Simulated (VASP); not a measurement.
# Ti2CuSb3 (P-4m2) in VASP: further runs

Runs on Ti2CuSb3. Level: PBEsol. Tasks: single point.

Everything below comes from runs of VASP 6.6.1. Logs are shortened: lines on timing, memory, paths and dates and some standing lists are left out, and cuts for length are marked.

### Step 1. The cell of the first run

The structure is tetragonal, space group P-4m2 (No. 115). The conventional cell has a = 3.674 Å, b = 3.674 Å, c = 8.269 Å, α = 90.00°, β = 90.00°, γ = 90.00°. Within 3.7 Å of Ti (site symmetry 2mm) lie 7 Sb at 2.76 to 3.00 Å and 2 Cu at 2.84 Å and 4 Ti at 3.67 Å. Within 3.4 Å of Cu (site symmetry -4m2) lie 4 Sb at 2.60 Å and 4 Ti at 2.84 Å. Sb (site symmetry 2mm) has 5 Ti at 2.76 to 3.00 Å and 10 Sb at 3.32 to 3.67 Å and 2 Cu at 3.61 Å within 3.7 Å. Within 3.4 Å of Sb (site symmetry -4m2) lie 4 Cu at 2.60 Å and 4 Ti at 2.84 Å.

### Step 2. Single point, PBEsol (biaxial strain in the a-b plane: -2.0 %)

INCAR

```
SYSTEM = Ti2CuSb3
PREC = Accurate
ENCUT = 520
EDIFF = 1E-6
ISMEAR = 0
SIGMA = 0.1
LREAL = .FALSE.
LASPH = .TRUE.
NELM = 80
ALGO = Normal
ISIF = 2
LWAVE = .FALSE.
LCHARG = .TRUE.
GGA = PS
LELF = .TRUE.
LVHAR = .TRUE.
NBANDS = 34
```

KPOINTS

```
regular mesh
0
G
  10 10 6
  0 0 0
```

POSCAR

```
Ti2CuSb3
1.0
    3.6737469547      0.0000000000      0.0000000000
    0.0000000000      3.6737469547      0.0000000000
    0.0000000000      0.0000000000      8.2694851734
Ti Cu Sb
2 1 3
Direct
    0.0000000000      0.5000000000      0.7375011784
    0.5000000000      0.0000000000      0.2624988216
    0.0000000000      0.0000000000      0.0000000000
    0.0000000000      0.5000000000      0.3751423657
    0.5000000000      0.0000000000      0.6248576343
    0.5000000000      0.5000000000      0.0000000000
```

Potentials or basis: VASP PAW PBE potentials, release 64 (Ti_sv, Cu, Sb).

Command:

```sh
cat potpaw_PBE.64/Ti_sv/POTCAR potpaw_PBE.64/Cu/POTCAR potpaw_PBE.64/Sb/POTCAR > POTCAR
mpirun -np 1 vasp_std > vasp.out
```

OUTCAR:

```text
SYSTEM = Ti2CuSb3
   PREC = Accurate
   ENCUT = 520
   EDIFF = 1E-6
   ISMEAR = 0
   LREAL = .FALSE.
   LASPH = .TRUE.
   NELM = 80
   ISIF = 2
   GGA = PS

 ion  position               nearest neighbor table
   1  0.000  0.500  0.738-   5 2.76   5 2.76   5 2.76   5 2.76   3 2.84   6 2.84   6 2.84   3 2.84
                             4 3.00
   2  0.500  0.000  0.262-   4 2.76   4 2.76   4 2.76   4 2.76   6 2.84   3 2.84   6 2.84   3 2.84
                             5 3.00
   3  0.000  0.000  0.000-   6 2.60   6 2.60   6 2.60   6 2.60   2 2.84   2 2.84   1 2.84   1 2.84

   4  0.000  0.500  0.375-   2 2.76   2 2.76   2 2.76   2 2.76   1 3.00   5 3.32   5 3.32   5 3.32
                             5 3.32   6 3.61   6 3.61
   5  0.500  0.000  0.625-   1 2.76   1 2.76   1 2.76   1 2.76   2 3.00   4 3.32   4 3.32   4 3.32
                             4 3.32   6 3.61   6 3.61
   6  0.500  0.500  0.000-   3 2.60   3 2.60   3 2.60   3 2.60   2 2.84   1 2.84   1 2.84   2 2.84
                             4 3.61   5 3.61   4 3.61   5 3.61

  LATTYP: Found a simple tetragonal cell.
 ALAT       =     3.6737469547
 C/A-ratio  =     2.2509675477

  Lattice vectors:

 A1 = (   3.6737469547,   0.0000000000,   0.0000000000)
 A2 = (   0.0000000000,   3.6737469547,   0.0000000000)
 A3 = (   0.0000000000,   0.0000000000,   8.2694851734)

Analysis of symmetry for initial positions (statically):
=====================================================================
 Subroutine PRICEL returns:
 Original cell was already a primitive cell.

 Routine SETGRP: Setting up the symmetry group for a
 simple tetragonal supercell.

 Subroutine GETGRP returns: Found  8 space group operations
 (whereof  8 operations were pure point group operations)
 out of a pool of 16 trial point group operations.

The static configuration has the point symmetry D_2d.

Analysis of symmetry for dynamics (positions and initial velocities):
=====================================================================
 Subroutine PRICEL returns:
 Original cell was already a primitive cell.

 Routine SETGRP: Setting up the symmetry group for a
 simple tetragonal supercell.

 Subroutine GETGRP returns: Found  8 space group operations
 (whereof  8 operations were pure point group operations)
 out of a pool of 16 trial point group operations.

The dynamic configuration has the point symmetry D_2d.

 Subroutine INISYM returns: Found  8 space group operations
 (whereof  8 operations are pure point group operations),
 and found     1 'primitive' translations

----------------------------------------------------------------------------------------

                                     Primitive cell

  volume of cell :     111.6084

  direct lattice vectors                    reciprocal lattice vectors
     3.673746955  0.000000000  0.000000000     0.272201655  0.000000000  0.000000000
     0.000000000  3.673746955  0.000000000     0.000000000  0.272201655  0.000000000
     0.000000000  0.000000000  8.269485173     0.000000000  0.000000000  0.120926512

  length of vectors
     3.673746955  3.673746955  8.269485173     0.272201655  0.272201655  0.120926512

  position of ions in fractional coordinates (direct lattice)
     0.000000000  0.500000000  0.737501178
     0.500000000  0.000000000  0.262498822
     0.000000000  0.000000000  0.000000000
     0.000000000  0.500000000  0.375142366
     0.500000000  0.000000000  0.624857634
     0.500000000  0.500000000  0.000000000

  ion indices of the primitive-cell ions
   primitive index   ion index
                 1           1
                 2           2
                 3           3
                 4           4
                 5           5
                 6           6

----------------------------------------------------------------------------------------

 KPOINTS: regular mesh

Automatic generation of k-mesh.
 Grid dimensions read from file:
 generate k-points for:   10   10    6

 Generating k-lattice:

  Cartesian coordinates                     Fractional coordinates (reciprocal lattice)
     0.027220165  0.000000000  0.000000000     0.100000000  0.000000000  0.000000000
     0.000000000  0.027220165  0.000000000     0.000000000  0.100000000  0.000000000
     0.000000000  0.000000000  0.020154419     0.000000000  0.000000000  0.166666667

  Length of vectors
     0.027220165  0.027220165  0.020154419

  Shift w.r.t. Gamma in fractional coordinates (k-lattice)
     0.000000000  0.000000000  0.000000000

 Subroutine IBZKPT returns following result:
 ===========================================

 Found     84 irreducible k-points:

 Following reciprocal coordinates:
            Coordinates               Weight
  0.000000  0.000000  0.000000      1.000000
  0.100000  0.000000  0.000000      4.000000
  0.200000  0.000000  0.000000      4.000000
  0.300000  0.000000  0.000000      4.000000
  0.400000  0.000000  0.000000      4.000000
  0.500000  0.000000  0.000000      2.000000
[... 16 lines left out ...]
  0.100000  0.000000  0.166667      8.000000
  0.200000  0.000000  0.166667      8.000000
 [... further k-points ...]
   k-points           NKPTS =     84   k-points in BZ     NKDIM =     84   number of bands    NBANDS=     34
   number of dos      NEDOS =    301   number of ions     NIONS =      6
   total plane-waves  NPLWV =  50176
   dimension x,y,z NGX =    28 NGY =   28 NGZ =   64
   dimension x,y,z NGXF=    56 NGYF=   56 NGZF=  128
   ions per type =               2   1   3
   NGX,Y,Z   is equivalent  to a cutoff of  12.67, 12.67, 12.87 a.u.
   NGXF,Y,Z  is equivalent  to a cutoff of  25.34, 25.34, 25.73 a.u.
 SYSTEM =  Ti2CuSb3
   PREC   = accura    normal or accurate (medium, high low for compatibility)
   ISTART =      0    job   : 0-new  1-cont  2-samecut
   ICHARG =      2    charge: 1-file 2-atom 10-const
   ISPIN  =      1    spin polarized calculation?
   LNONCOLLINEAR =      F non collinear calculations
   LSORBIT =      F    spin-orbit coupling
   LASPH  =      T    aspherical Exc in radial PAW
   ENCUT  =  520.0 eV  38.22 Ry    6.18 a.u.   6.83  6.83 15.38*2*pi/ulx,y,z
   NELM   =     80;   NELMIN=  2; NELMDL= -5     # of ELM steps
   EDIFF  = 0.1E-05   stopping-criterion for ELM
   LREAL  =      F    real-space projection
   EDIFFG = 0.1E-04   stopping-criterion for IOM
   NSW    =      0    number of steps for IOM
   IBRION =     -1    ionic relax: 0-MD 1-quasi-New 2-CG
   NFREE  =      0    steps in history (QN), initial steepest desc. (CG)
   ISIF   =      2    stress and relaxation
   ISYM   =      2    0-nonsym 1-usesym 2-fastsym
   POTIM  = 0.5000    time-step for ionic-motion
   TEBEG  =    0.0;   TEEND  =   0.0 temperature during run
   PSTRESS=    0.0 pullay stress
   NELECT =      50.0000    total number of electrons
   NUPDOWN=      -1.0000    fix difference up-down
   EMIN   =  10.00;   EMAX   =-10.00  energy-range for DOS
   EFERMI =   0.00;   METHOD = LEGACY
   ISMEAR =     0;   SIGMA  =   0.10  broadening in eV -4-tet -1-fermi 0-gaus
   EFERMI_NEDOS =   21; number of points for ismear=-14 and -15
   IALGO  =     38    algorithm
   IMIX   =      4    mixing-type and parameters
     AMIX     =   0.40;   BMIX     =  1.00
     AMIX_MAG =   1.60;   BMIX_MAG =  1.00
  volume/ion in A,a.u.               =      18.60       125.53
  Fermi-wavevector in a.u.,A,eV,Ry     =   1.252658  2.367180 21.349610  1.569152
  Thomas-Fermi vector in A             =   2.386548
   LORBIT       =      0    0 simple, 1 ext, 2 COOP (PROOUT), +10 PAW based schemes
   GGA     = PS    functional components
   LHFCALC =     F    Hartree Fock is set to
   AEXX    =    0.0000 exact exchange contribution
   IVDW    =     0    specifies the selected vdW correction
   LEPSILON=     F    determine dielectric tensor
   LRPA    =     F    only Hartree local field effects (RPA)
 non-spin polarized calculation
 Gauss-broadening in eV      SIGMA  =   0.10
  energy-cutoff  :      520.00
  volume of cell :      111.61
 maximum number of plane-waves:      3036
 NGX is ok and might be reduce to    28
   NGX = 13   NGY = 13   NGZ = 31

 number of electron      50.0000006 magnetization

 Free energy of the ion-electron system (eV)
  ---------------------------------------------------
  ext. energy  EPLUGINS =         0.00000000
  ---------------------------------------------------
  free energy    TOTEN  =       -36.73304551 eV

  energy without entropy =      -36.70559188  energy(sigma->0) =      -36.71931869

 E-fermi :   9.5739     XC(G=0): -11.5248

 val. band max:        9.5676898740   @ k =   0.3000   0.3000   0.3333
 cond. band min:       9.5765390148   @ k =   0.2000   0.0000   0.3333
 fundamental gap:      0.0088491409
 Fermi energy:         9.5739364337

 k-point     1 :       0.0000    0.0000    0.0000
  band No.  band energies     occupation
      1     -47.0095      2.00000
      2     -47.0092      2.00000
      3     -23.4501      2.00000
      4     -23.4414      2.00000
      5     -23.4036      2.00000
      6     -23.4036      2.00000
[... 26 lines left out ...]
     33      12.4899      0.00000
     34      13.3234      0.00000

 k-point     2 :       0.1000    0.0000    0.0000
  band No.  band energies     occupation
      1     -47.0093      2.00000
      2     -47.0090      2.00000
      3     -23.4494      2.00000
      4     -23.4411      2.00000
      5     -23.4077      2.00000
      6     -23.4030      2.00000
[... 26 lines left out ...]
     33      12.7393      0.00000
     34      13.3655      0.00000

 k-point     3 :       0.2000    0.0000    0.0000
  band No.  band energies     occupation
      1     -47.0087      2.00000
      2     -47.0084      2.00000
      3     -23.4477      2.00000
      4     -23.4406      2.00000
      5     -23.4183      2.00000
      6     -23.4014      2.00000
[... 26 lines left out ...]
     33      13.4775      0.00000
     34      13.5073      0.00000
[... 704 lines left out ...]
 k-point    23 :       0.1000    0.0000    0.1667
  band No.  band energies     occupation
      1     -47.0093      2.00000
      2     -47.0090      2.00000
      3     -23.4490      2.00000
      4     -23.4416      2.00000
      5     -23.4077      2.00000
      6     -23.4030      2.00000
[... 26 lines left out ...]
     33      12.7710      0.00000
     34      13.4252      0.00000

 k-point    24 :       0.2000    0.0000    0.1667
  band No.  band energies     occupation
      1     -47.0087      2.00000
      2     -47.0084      2.00000
      3     -23.4473      2.00000
      4     -23.4410      2.00000
      5     -23.4182      2.00000
      6     -23.4014      2.00000
[... 26 lines left out ...]
     33      13.0813      0.00000
     34      13.4882      0.00000

 [... further k-points ...]
[... 5 lines left out ...]
  --------------------------------------------------------------------------------------
  -------------------------------------------------------------------------------------
  Total        3.7025707      3.7025707      0.2725475      0.0000000      0.0000000      0.0000000
  in kB       53.1516788     53.1516788      3.9125132      0.0000000      0.0000000      0.0000000
  external PRESSURE =      36.7386236 kB  Pullay stress =       0.0000000 kB

 VOLUME and BASIS-vectors are now :
 -----------------------------------------------------------------------------
  energy-cutoff  :      520.00
  volume of cell :      111.61
      direct lattice vectors                 reciprocal lattice vectors
     3.673746955  0.000000000  0.000000000     0.272201655  0.000000000  0.000000000
     0.000000000  3.673746955  0.000000000     0.000000000  0.272201655  0.000000000
     0.000000000  0.000000000  8.269485173     0.000000000  0.000000000  0.120926512

 POSITION                                       TOTAL-FORCE (eV/Angst)
 -----------------------------------------------------------------------------------
      0.00000      1.83687      6.09876         0.000000      0.000000      0.049950
      1.83687      0.00000      2.17073        -0.000000      0.000000     -0.049950
      0.00000      0.00000      0.00000        -0.000000      0.000000      0.000000
      0.00000      1.83687      3.10223        -0.000000      0.000000      0.190761
      1.83687      0.00000      5.16725        -0.000000      0.000000     -0.190761
      1.83687      1.83687      0.00000        -0.000000     -0.000000      0.000000
 -----------------------------------------------------------------------------------
    total drift:                               -0.000000      0.000000      0.000000

  FREE ENERGIE OF THE ION-ELECTRON SYSTEM (eV)
  ---------------------------------------------------
  free  energy   TOTEN  =       -36.7330455085 eV

  energy  without entropy=      -36.7055918795  energy(sigma->0) =      -36.71931869
```

Run time: 3.2 min. Hardware: 1 thread of AMD EPYC 9R45 (Zen 5), shared host; peak memory 0.4 GiB.

Results:

```
Free energy            : -36.7330 eV
Pressure               : 3.7 GPa
Largest force          : 0.191 eV/Å
Band gap on the k mesh : zero (bands 25 and 26 overlap by 2.41 eV)
```

Forces in eV/Å, atoms in the order of the input:
```
Ti   0.000  0.000  0.050
Ti   0.000  0.000 -0.050
Cu   0.000  0.000  0.000
Sb   0.000  0.000  0.191
Sb   0.000  0.000 -0.191
Sb   0.000  0.000  0.000
```

Stress tensor (GPa, compression positive):
```
5.32 0.00 0.00
0.00 5.32 0.00
0.00 0.00 0.39
```

Caveat: the cell differs from its parent crystal (biaxial strain in the a-b plane: -2.0 %); the cell stands under pressure; the PAW data sets were made with another functional, which shifts forces and pressure a little; spin-orbit coupling is left out, which moves the levels of the heavy elements.

### Step 3. Single point, PBEsol (19.71 Å³/atom)

This run uses another cell than the first one, of 19.71 Å³/atom.

INCAR

```
  PREC = Accurate
  ENCUT = 520
  EDIFF = 1E-6
  ISMEAR = 0
  SIGMA = 0.1
  LREAL = F
  LASPH = T
  NELM = 80
  ALGO = Normal
  ISIF = 2
  LWAVE = F
  LCHARG = F
  GGA = PS
  NBANDS = 34
```

KPOINTS

```
regular mesh
0
Gamma
  10 10 6
```

POSCAR

```
Ti2CuSb3
1.0
    3.7848466608      0.0000000000      0.0000000000
    0.0000000000      3.7848466608      0.0000000000
    0.0000000000      0.0000000000      8.2566701217
Ti Cu Sb
2 1 3
Direct
    0.0000000000      0.5000000000      0.7374709121
    0.5000000000      0.0000000000      0.2625290879
    0.0000000000      0.0000000000      0.0000000000
    0.0000000000      0.5000000000      0.3746118219
    0.5000000000      0.0000000000      0.6253881781
    0.5000000000      0.5000000000      0.0000000000
```

Potentials or basis: VASP PAW PBE potentials, release 64 (Ti_sv, Cu, Sb).

Command:

```sh
cat potpaw_PBE.64/Ti_sv/POTCAR potpaw_PBE.64/Cu/POTCAR potpaw_PBE.64/Sb/POTCAR > POTCAR
mpirun -np 1 vasp_std > vasp.out
```

OUTCAR:

```text
PREC = Accurate
   ENCUT = 520
   EDIFF = 1E-6
   ISMEAR = 0
   LREAL = F
   LASPH = T
   NELM = 80
   ISIF = 2
   GGA = PS

 ion  position               nearest neighbor table
   1  0.000  0.500  0.737-   5 2.83   5 2.83   5 2.83   5 2.83   6 2.88   6 2.88   4 3.00
   2  0.500  0.000  0.263-   4 2.83   4 2.83   4 2.83   4 2.83   6 2.88   6 2.88   5 3.00
   3  0.000  0.000  0.000-   6 2.68   6 2.68   6 2.68   6 2.68
   4  0.000  0.500  0.375-   2 2.83   2 2.83   2 2.83   2 2.83   1 3.00   5 3.38   5 3.38   5 3.38
                             5 3.38   6 3.63   6 3.63
   5  0.500  0.000  0.625-   1 2.83   1 2.83   1 2.83   1 2.83   2 3.00   4 3.38   4 3.38   4 3.38
                             4 3.38   6 3.63   6 3.63
   6  0.500  0.500  0.000-   3 2.68   3 2.68   3 2.68   3 2.68   2 2.88   1 2.88   1 2.88   2 2.88
[... 1097 lines left out ...]
  Total       -1.9986458     -1.9986458     -2.0401838      0.0000000      0.0000000     -0.0000000
  in kB      -27.0735306    -27.0735306    -27.6362026      0.0000000      0.0000000     -0.0000000
  external PRESSURE =     -27.2610879 kB  Pullay stress =       0.0000000 kB

 VOLUME and BASIS-vectors are now :
 -----------------------------------------------------------------------------
  energy-cutoff  :      520.00
  volume of cell :      118.28
      direct lattice vectors                 reciprocal lattice vectors
     3.784846661  0.000000000  0.000000000     0.264211496  0.000000000  0.000000000
     0.000000000  3.784846661  0.000000000     0.000000000  0.264211496  0.000000000
     0.000000000  0.000000000  8.256670122     0.000000000  0.000000000  0.121114200

 POSITION                                       TOTAL-FORCE (eV/Angst)
 -----------------------------------------------------------------------------------
      0.00000      1.89242      6.08905        -0.000000      0.000000     -0.005826
      1.89242      0.00000      2.16762         0.000000      0.000000      0.005826
      0.00000      0.00000      0.00000         0.000000      0.000000      0.000000
      0.00000      1.89242      3.09305         0.000000     -0.000000      0.000149
      1.89242      0.00000      5.16362         0.000000     -0.000000     -0.000149
      1.89242      1.89242      0.00000        -0.000000      0.000000      0.000000
 -----------------------------------------------------------------------------------
    total drift:                               -0.000000      0.000000      0.000000

  FREE ENERGIE OF THE ION-ELECTRON SYSTEM (eV)
  ---------------------------------------------------
  free  energy   TOTEN  =       -36.7789835420 eV

  energy  without entropy=      -36.7520601986  energy(sigma->0) =      -36.76552187
```

stdout:

```text
POSCAR found type information on POSCAR TiCuSb
 POSCAR found :  3 types and       6 ions
 scaLAPACK will be used
 -----------------------------------------------------------------------------
|                                                                             |
|                                                                             |
|     You enforced a specific xc type in the INCAR file but a different       |
|     I HOPE YOU KNOW WHAT YOU ARE DOING!                                     |
|                                                                             |
 -----------------------------------------------------------------------------

 LDA part: xc-table for (Slater+PW92), standard interpolation
 POSCAR, INCAR and KPOINTS ok, starting setup
 FFT: planning ... GRIDC
 FFT: planning ... GRID_SOFT
 FFT: planning ... GRID
 WAVECAR not read
 entering main loop
```

It took 3 min on 1 thread of Intel Xeon 6975P-C (Granite Rapids), shared host; peak memory 0.45 GiB.

What came out:

* Free energy: -36.7790 eV
* Pressure: -2.7 GPa
* Largest force: 0.006 eV/Å
* Band gap on the k mesh: zero (bands 25 and 26 overlap by 2.03 eV)

Forces on the atoms (eV/Å):
```
Ti   0.000  0.000 -0.006
Ti   0.000  0.000  0.006
Cu   0.000  0.000  0.000
Sb   0.000  0.000  0.000
Sb   0.000  0.000  0.000
Sb   0.000  0.000  0.000
```

Levels at points of the mesh, in eV from the Fermi level:
```
           k point  band 21  band 22  band 23  band 24  band 25  band 26  band 27  band 28  band 29  band 30
(0.00, 0.00, 0.00)    -1.03    -1.03    -1.02    -0.69     0.61     0.61     0.88     1.01     1.01     1.81
(0.50, 0.00, 0.00)    -1.07    -1.02    -0.77    -0.76     0.38     0.45     0.78     1.54     1.55     2.34
(0.50, 0.50, 0.00)    -2.25    -2.20    -1.84    -1.71    -1.71    -1.28     0.00     1.72     1.72     1.84
(0.00, 0.00, 0.50)    -1.13    -1.13    -0.90    -0.43     0.38     0.94     0.94     0.99     1.04     1.16
(0.50, 0.00, 0.50)    -1.75    -1.18    -1.14    -0.15     0.22     0.51     0.92     1.56     1.62     2.46
(0.50, 0.50, 0.50)    -2.31    -2.21    -1.65    -1.48    -1.18    -1.18    -0.04     1.65     1.65     1.72
```

Caveat: the PAW data sets were made with another functional, which shifts forces and pressure a little; spin-orbit coupling is left out, which moves the levels of the heavy elements.

[end of part 1 of 2]
